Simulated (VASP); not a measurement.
# LiRh (P-6m2) in VASP: notebook

The runs below take LiRh through relaxation of shape and atoms at fixed volume, with PBEsol.

Program: VASP 6.6.1. These are calculated values, not measurements. Logs are shortened: lines on timing, memory, paths and dates and some standing lists are left out, and cuts for length are marked.

## 1. The cell of the first run

The structure is hexagonal, space group P-6m2 (No. 187). The conventional cell has a = 2.581 Å, b = 2.581 Å, c = 4.210 Å, α = 90.00°, β = 90.00°, γ = 120.00°. Li (site symmetry -6m2) has 6 Rh at 2.58 Å and 6 Li at 2.58 Å within 3.4 Å. Within 3.4 Å of Rh (site symmetry -6m2) lie 6 Li at 2.58 Å and 6 Rh at 2.58 Å.

## 2. Relaxation of shape and atoms at fixed volume, PBEsol (12.14 Å³/atom)

Contents of INCAR:

```
SYSTEM = LiRh
  ALGO = Fast
  EDIFF = 1E-6
  EDIFFG = -0.01
  ENCUT = 600
  GGA = PS
  IBRION = 2
  ISIF = 4
  ISMEAR = 0
  LASPH = .True.
  LCHARG = .False.
  LREAL = .False.
  LWAVE = .False.
  NELM = 100
  NSW = 50
  PREC = Accurate
  SIGMA = 0.1
```

Contents of KPOINTS:

```
k-points
0
Gamma
  18 18 10
  0 0 0
```

Contents of POSCAR:

```
LiRh
1.0
    2.5806227807      0.0000000000      0.0000000000
   -1.2903113904      2.2348848857      0.0000000000
    0.0000000000      0.0000000000      4.2096039557
Li Rh
1 1
Direct
    0.0000000000      0.0000000000      0.5000000000
    0.6666666667      0.3333333333      0.0000000000
```

Potentials or basis: VASP PAW PBE potentials, release 64 (Li_sv, Rh_pv).

On the command line:

```bash
> cat potpaw_PBE.64/Li_sv/POTCAR potpaw_PBE.64/Rh_pv/POTCAR > POTCAR
> mpirun -np 1 vasp_std > vasp.out
```

OUTCAR:

```text
SYSTEM = LiRh
   EDIFF = 1E-6
   EDIFFG = -0.01
   ENCUT = 600
   GGA = PS
   IBRION = 2
   ISIF = 4
   ISMEAR = 0
   LASPH = .True.
   LREAL = .False.
   NELM = 100
   NSW = 50
   PREC = Accurate

 ion  position               nearest neighbor table
   1  0.000  0.000  0.500-   2 2.58   2 2.58   2 2.58   2 2.58   2 2.58   2 2.58
   2  0.667  0.333  0.000-   1 2.58   1 2.58   1 2.58   1 2.58   1 2.58   1 2.58

  LATTYP: Found a hexagonal cell.
 ALAT       =     2.5806227807
 C/A-ratio  =     1.6312356797

  Lattice vectors:

 A1 = (   2.5806227807,   0.0000000000,   0.0000000000)
 A2 = (  -1.2903113904,   2.2348848857,   0.0000000000)
 A3 = (   0.0000000000,   0.0000000000,   4.2096039557)

Analysis of symmetry for initial positions (statically):
=====================================================================
 Subroutine PRICEL returns:
 Original cell was already a primitive cell.

 Routine SETGRP: Setting up the symmetry group for a
 hexagonal supercell.

 Subroutine GETGRP returns: Found 12 space group operations
 (whereof 12 operations were pure point group operations)
 out of a pool of 24 trial point group operations.

The static configuration has the point symmetry D_3h.

Analysis of symmetry for dynamics (positions and initial velocities):
=====================================================================
 Subroutine PRICEL returns:
 Original cell was already a primitive cell.

 Routine SETGRP: Setting up the symmetry group for a
 hexagonal supercell.

 Subroutine GETGRP returns: Found 12 space group operations
 (whereof 12 operations were pure point group operations)
 out of a pool of 24 trial point group operations.

The dynamic configuration has the point symmetry D_3h.

 Subroutine INISYM returns: Found 12 space group operations
 (whereof 12 operations are pure point group operations),
 and found     1 'primitive' translations

----------------------------------------------------------------------------------------

                                     Primitive cell

  volume of cell :      24.2784

  direct lattice vectors                    reciprocal lattice vectors
     2.580622781  0.000000000  0.000000000     0.387503361  0.223725170  0.000000000
    -1.290311390  2.234884886  0.000000000     0.000000000  0.447450339  0.000000000
     0.000000000  0.000000000  4.209603956     0.000000000  0.000000000  0.237552038

  length of vectors
     2.580622781  2.580622781  4.209603956     0.447450339  0.447450339  0.237552038

  position of ions in fractional coordinates (direct lattice)
     0.000000000  0.000000000  0.500000000
     0.666666667  0.333333333  0.000000000

  ion indices of the primitive-cell ions
   primitive index   ion index
                 1           1
                 2           2

----------------------------------------------------------------------------------------

 KPOINTS: k-points

Automatic generation of k-mesh.
 Grid dimensions read from file:
 generate k-points for:   18   18   10

 Generating k-lattice:

  Cartesian coordinates                     Fractional coordinates (reciprocal lattice)
     0.021527964  0.012429176  0.000000000     0.055555556  0.000000000  0.000000000
     0.000000000  0.024858352  0.000000000     0.000000000  0.055555556  0.000000000
     0.000000000  0.000000000  0.023755204     0.000000000  0.000000000  0.100000000

  Length of vectors
     0.024858352  0.024858352  0.023755204

  Shift w.r.t. Gamma in fractional coordinates (k-lattice)
     0.000000000  0.000000000  0.000000000

 Subroutine IBZKPT returns following result:
 ===========================================

 Found    222 irreducible k-points:
[... 59 lines left out ...]
   EMIN   =  10.00;   EMAX   =-10.00  energy-range for DOS
   EFERMI =   0.00;   METHOD = LEGACY
   ISMEAR =     0;   SIGMA  =   0.10  broadening in eV -4-tet -1-fermi 0-gaus
   EFERMI_NEDOS =   21; number of points for ismear=-14 and -15
   IALGO  =     68    algorithm
   IMIX   =      4    mixing-type and parameters
     AMIX     =   0.40;   BMIX     =  1.00
     AMIX_MAG =   1.60;   BMIX_MAG =  1.00
  volume/ion in A,a.u.               =      12.14        81.92
  Fermi-wavevector in a.u.,A,eV,Ry     =   1.481695  2.799997 29.870486  2.195419
  Thomas-Fermi vector in A             =   2.595573
   LORBIT       =      0    0 simple, 1 ext, 2 COOP (PROOUT), +10 PAW based schemes
   GGA     = PS    functional components
   LHFCALC =     F    Hartree Fock is set to
   AEXX    =    0.0000 exact exchange contribution
   IVDW    =     0    specifies the selected vdW correction
   LEPSILON=     F    determine dielectric tensor
   LRPA    =     F    only Hartree local field effects (RPA)
 conjugate gradient relaxation of ions
 non-spin polarized calculation
 RMM-DIIS sequential band-by-band and
 Gauss-broadening in eV      SIGMA  =   0.10
  energy-cutoff  :      600.00
  volume of cell :       24.28
 maximum number of plane-waves:       826
 NGX is ok and might be reduce to    24
   NGX = 11   NGY = 11   NGZ = 17

--------------------------------------- Ionic step        1  -------------------------------------------

 number of electron      18.0000003 magnetization

 Free energy of the ion-electron system (eV)
  ---------------------------------------------------
  ext. energy  EPLUGINS =         0.00000000
  ---------------------------------------------------
  free energy    TOTEN  =       -10.34134933 eV

  energy without entropy =      -10.33577207  energy(sigma->0) =      -10.33856070

------------------------ aborting loop because EDIFF is reached ----------------------------------------

  FORCE on cell =-STRESS in cart. coord.  units (eV):
  Direction    XX          YY          ZZ          XY          YZ          ZX
  --------------------------------------------------------------------------------------
  -------------------------------------------------------------------------------------
  Total        1.4235968      1.4235968      1.0257255     -0.0000000      0.0000000      0.0000000
  in kB       93.9456457     93.9456457     67.6894196     -0.0000000      0.0000000      0.0000000
  external PRESSURE =      85.1935704 kB  Pullay stress =       0.0000000 kB

 VOLUME and BASIS-vectors are now :
 -----------------------------------------------------------------------------
  energy-cutoff  :      600.00
  volume of cell :       24.28
      direct lattice vectors                 reciprocal lattice vectors
     2.580622781  0.000000000  0.000000000     0.387503361  0.223725170  0.000000000
    -1.290311390  2.234884886  0.000000000     0.000000000  0.447450339  0.000000000
     0.000000000  0.000000000  4.209603956     0.000000000  0.000000000  0.237552038

 POSITION                                       TOTAL-FORCE (eV/Angst)
 -----------------------------------------------------------------------------------
      0.00000      0.00000      2.10480        -0.000000      0.000000      0.000000
      1.29031      0.74496      0.00000         0.000000     -0.000000      0.000000
 -----------------------------------------------------------------------------------
    total drift:                               -0.000000      0.000000      0.000000

  FREE ENERGIE OF THE ION-ELECTRON SYSTEM (eV)
  ---------------------------------------------------
  free  energy   TOTEN  =       -10.3413493260 eV

  energy  without entropy=      -10.3357720698  energy(sigma->0) =      -10.33856070

--------------------------------------- Ionic step        2  -------------------------------------------

 number of electron      18.0000005 magnetization

 Free energy of the ion-electron system (eV)
  ---------------------------------------------------
  ext. energy  EPLUGINS =         0.00000000
  ---------------------------------------------------
  free energy    TOTEN  =       -10.34263543 eV

  energy without entropy =      -10.33695973  energy(sigma->0) =      -10.33979758

 E-fermi :   7.4073     XC(G=0): -11.8385

 val. band max:        7.4073002977   @ k =   0.1111   0.1111   0.1000
 cond. band min:       7.4137095761   @ k =   0.1111   0.1111   0.0000
 fundamental gap:      0.0064092783
 Fermi energy:         7.4073166902

 k-point     1 :       0.0000    0.0000    0.0000
  band No.  band energies     occupation
      1     -38.3667      2.00000
      2     -38.2761      2.00000
      3     -38.2761      2.00000
      4     -37.0038      2.00000
      5       1.1106      2.00000
      6       3.5000      2.00000
      7       5.1032      2.00000
      8       5.1032      2.00000
      9       7.7498      0.00000
     10       7.7498      0.00000
     11       8.2239      0.00000
     12      15.8867      0.00000
     13      25.1899      0.00000
[... 354 lines left out ...]
  band No.  band energies     occupation
      1     -39.0494      2.00000
      2     -38.5276      2.00000
      3     -38.2448      2.00000
      4     -36.9180      2.00000
      5       2.5288      2.00000
      6       3.6604      2.00000
      7       5.2038      2.00000
      8       6.5578      2.00000
      9       7.1912      1.99776
     10      10.1734      0.00000
     11      13.3534      0.00000
     12      16.1835      0.00000
     13      17.3728      0.00000

 [... further k-points ...]

------------------------ aborting loop because EDIFF is reached ----------------------------------------

  FORCE on cell =-STRESS in cart. coord.  units (eV):
  Direction    XX          YY          ZZ          XY          YZ          ZX
  --------------------------------------------------------------------------------------
  -------------------------------------------------------------------------------------
  Total        1.2025069      1.2025069      1.1939220     -0.0000000     -0.0000000     -0.0000000
  in kB       79.3555397     79.3555397     78.7890067     -0.0000000     -0.0000000     -0.0000000
  external PRESSURE =      79.1666953 kB  Pullay stress =       0.0000000 kB

 VOLUME and BASIS-vectors are now :
 -----------------------------------------------------------------------------
  energy-cutoff  :      600.00
  volume of cell :       24.28
      direct lattice vectors                 reciprocal lattice vectors
     2.588904903 -0.000000000  0.000000000     0.386263705  0.223009454 -0.000000000
    -1.294452452  2.242057414 -0.000000000     0.000000000  0.446018908 -0.000000000
     0.000000000  0.000000000  4.182713289    -0.000000000 -0.000000000  0.239079260

 POSITION                                       TOTAL-FORCE (eV/Angst)
 -----------------------------------------------------------------------------------
      2.58890     -0.00000      2.09136         0.000000     -0.000000      0.000000
      1.29445      0.74735      0.00000        -0.000000      0.000000     -0.000000
 -----------------------------------------------------------------------------------
    total drift:                               -0.000000      0.000000      0.000000

  FREE ENERGIE OF THE ION-ELECTRON SYSTEM (eV)
  ---------------------------------------------------
  free  energy   TOTEN  =       -10.3426354265 eV

  energy  without entropy=      -10.3369597255  energy(sigma->0) =      -10.33979758

 reached required accuracy - stopping structural energy minimisation
```

It took 89 s on 1 thread of Intel Xeon Platinum 8559C (Emerald Rapids), shared host; peak memory 0.22 GiB.

What came out:

```yaml
Free_energy: -10.3426 eV
Energy_gained_by_relaxing: 0.6 meV/atom
Ionic_steps: 2
Pressure_after_relaxing: 7.9 GPa
Band_gap_on_the_k_mesh: zero (bands 9 and 10 overlap by 2.05 eV)
```

Step by step:
| step | energy change (eV) | largest force (eV/Å) | pressure (GPa) | volume (Å³) |
| --- | --- | --- | --- | --- |
| 1 | 0.0000 | 0.0000 | 8.52 | 24.28 |
| 2 | -0.0013 | 0.0000 | 7.92 | 24.28 |

Final structure:
```xyz
2
Lattice="2.5889 0.0000 0.0000 -1.2945 2.2421 0.0000 0.0000 0.0000 4.1827" Properties=species:S:1:pos:R:3 pbc="T T T"
Li    2.5889    0.0000    2.0914
Rh    1.2945    0.7474    0.0000
```

Levels at points of the mesh, in eV from the Fermi level:
```tsv
k point	band 7	band 8	band 9	band 10	band 11	band 12
(0.00, 0.00, 0.00)	-2.30	-2.30	0.34	0.34	0.82	8.48
(0.50, 0.00, 0.00)	-2.21	-0.45	1.61	1.76	5.36	8.49
(0.00, 0.00, 0.50)	-2.29	-2.29	-2.01	0.30	0.30	12.81
(0.50, 0.00, 0.50)	-0.73	-0.56	1.76	1.83	2.50	9.09
```

Caveat: the cutoff is under 1.25 times the usual one of these potentials, so pressure, stress and relaxed cells hold a basis-set (Pulay) error; the PAW data sets were made with another functional, which shifts forces and pressure a little.

## 3. Relaxation of shape and atoms at fixed volume, PBEsol (12.53 Å³/atom)

This run uses another cell than the first one, of 12.53 Å³/atom.

Contents of INCAR:

```
SYSTEM = LiRh
PREC = Accurate ; ENCUT = 600
EDIFF = 1E-6 ; ISMEAR = 0
SIGMA = 0.1 ; LREAL = .FALSE.
LASPH = .TRUE. ; NELM = 100
ALGO = Normal ; ISIF = 4
LWAVE = .FALSE. ; LCHARG = .FALSE.
GGA = PS ; IBRION = 2
NSW = 50 ; EDIFFG = -0.01
```

Contents of KPOINTS:

```
Automatic mesh
0
G
  18 18 10
  0 0 0
```

Contents of POSCAR:

```
LiRh
1.0
    2.5991342360      0.0000000000      0.0000000000
   -1.2995671180      2.2509162763      0.0000000000
    0.0000000000      0.0000000000      4.2822966910
Li Rh
1 1
Direct
    0.0000000000      0.0000000000      0.5000000000
    0.6666666667      0.3333333333      0.0000000000
```

Potentials or basis: VASP PAW PBE potentials, release 64 (Li_sv, Rh_pv).

On the command line:

```bash
> cat potpaw_PBE.64/Li_sv/POTCAR potpaw_PBE.64/Rh_pv/POTCAR > POTCAR
> mpirun -np 1 vasp_std > vasp.out
```

It took 52 s on 1 thread of Intel Xeon Platinum 8559C (Emerald Rapids), shared host; peak memory 0.23 GiB.

The run converged. Its results:

```
Free energy               : -10.3716 eV
Energy gained by relaxing : 0.6 meV/atom
Ionic steps               : 2
Pressure after relaxing   : 3.6 GPa
Band gap on the k mesh    : zero (bands 9 and 10 overlap by 1.97 eV)
```

Stress tensor (GPa, compression positive):
```
3.64 0.00 0.00
0.00 3.64 0.00
0.00 0.00 3.56
```

The path:
| step | energy change (eV) | largest force (eV/Å) | pressure (GPa) | volume (Å³) |
| --- | --- | --- | --- | --- |
| 1 | 0.0000 | 0.0000 | 4.10 | 25.05 |
| 2 | -0.0011 | 0.0000 | 3.61 | 25.05 |

Final structure:
```cif
data_structure
_symmetry_space_group_name_H-M 'P 1'
_symmetry_Int_Tables_number 1
_cell_length_a 2.6068
_cell_length_b 2.6068
_cell_length_c 4.2571
_cell_angle_alpha 90.000
_cell_angle_beta 90.000
_cell_angle_gamma 120.000
_cell_volume 25.05
loop_
_atom_site_label
_atom_site_type_symbol
_atom_site_fract_x
_atom_site_fract_y
_atom_site_fract_z
_atom_site_occupancy
Li1 Li 0.00000 0.00000 0.50000 1
Rh1 Rh 0.66667 0.33333 0.00000 1
```

Levels at points of the mesh, in eV from the Fermi level:
| k point | band 7 | band 8 | band 9 | band 10 | band 11 | band 12 |
| --- | --- | --- | --- | --- | --- | --- |
| (0.00, 0.00, 0.00) | -2.24 | -2.24 | 0.33 | 0.33 | 0.72 | 8.04 |
| (0.50, 0.00, 0.00) | -2.11 | -0.44 | 1.59 | 1.70 | 5.18 | 8.28 |
| (0.00, 0.00, 0.50) | -2.23 | -2.23 | -2.04 | 0.29 | 0.29 | 12.43 |
| (0.50, 0.00, 0.50) | -0.74 | -0.53 | 1.70 | 1.82 | 2.46 | 8.82 |

Caveat: the cutoff is under 1.25 times the usual one of these potentials, so pressure, stress and relaxed cells hold a basis-set (Pulay) error; the PAW data sets were made with another functional, which shifts forces and pressure a little.

(Continued in part 2 of 2.)
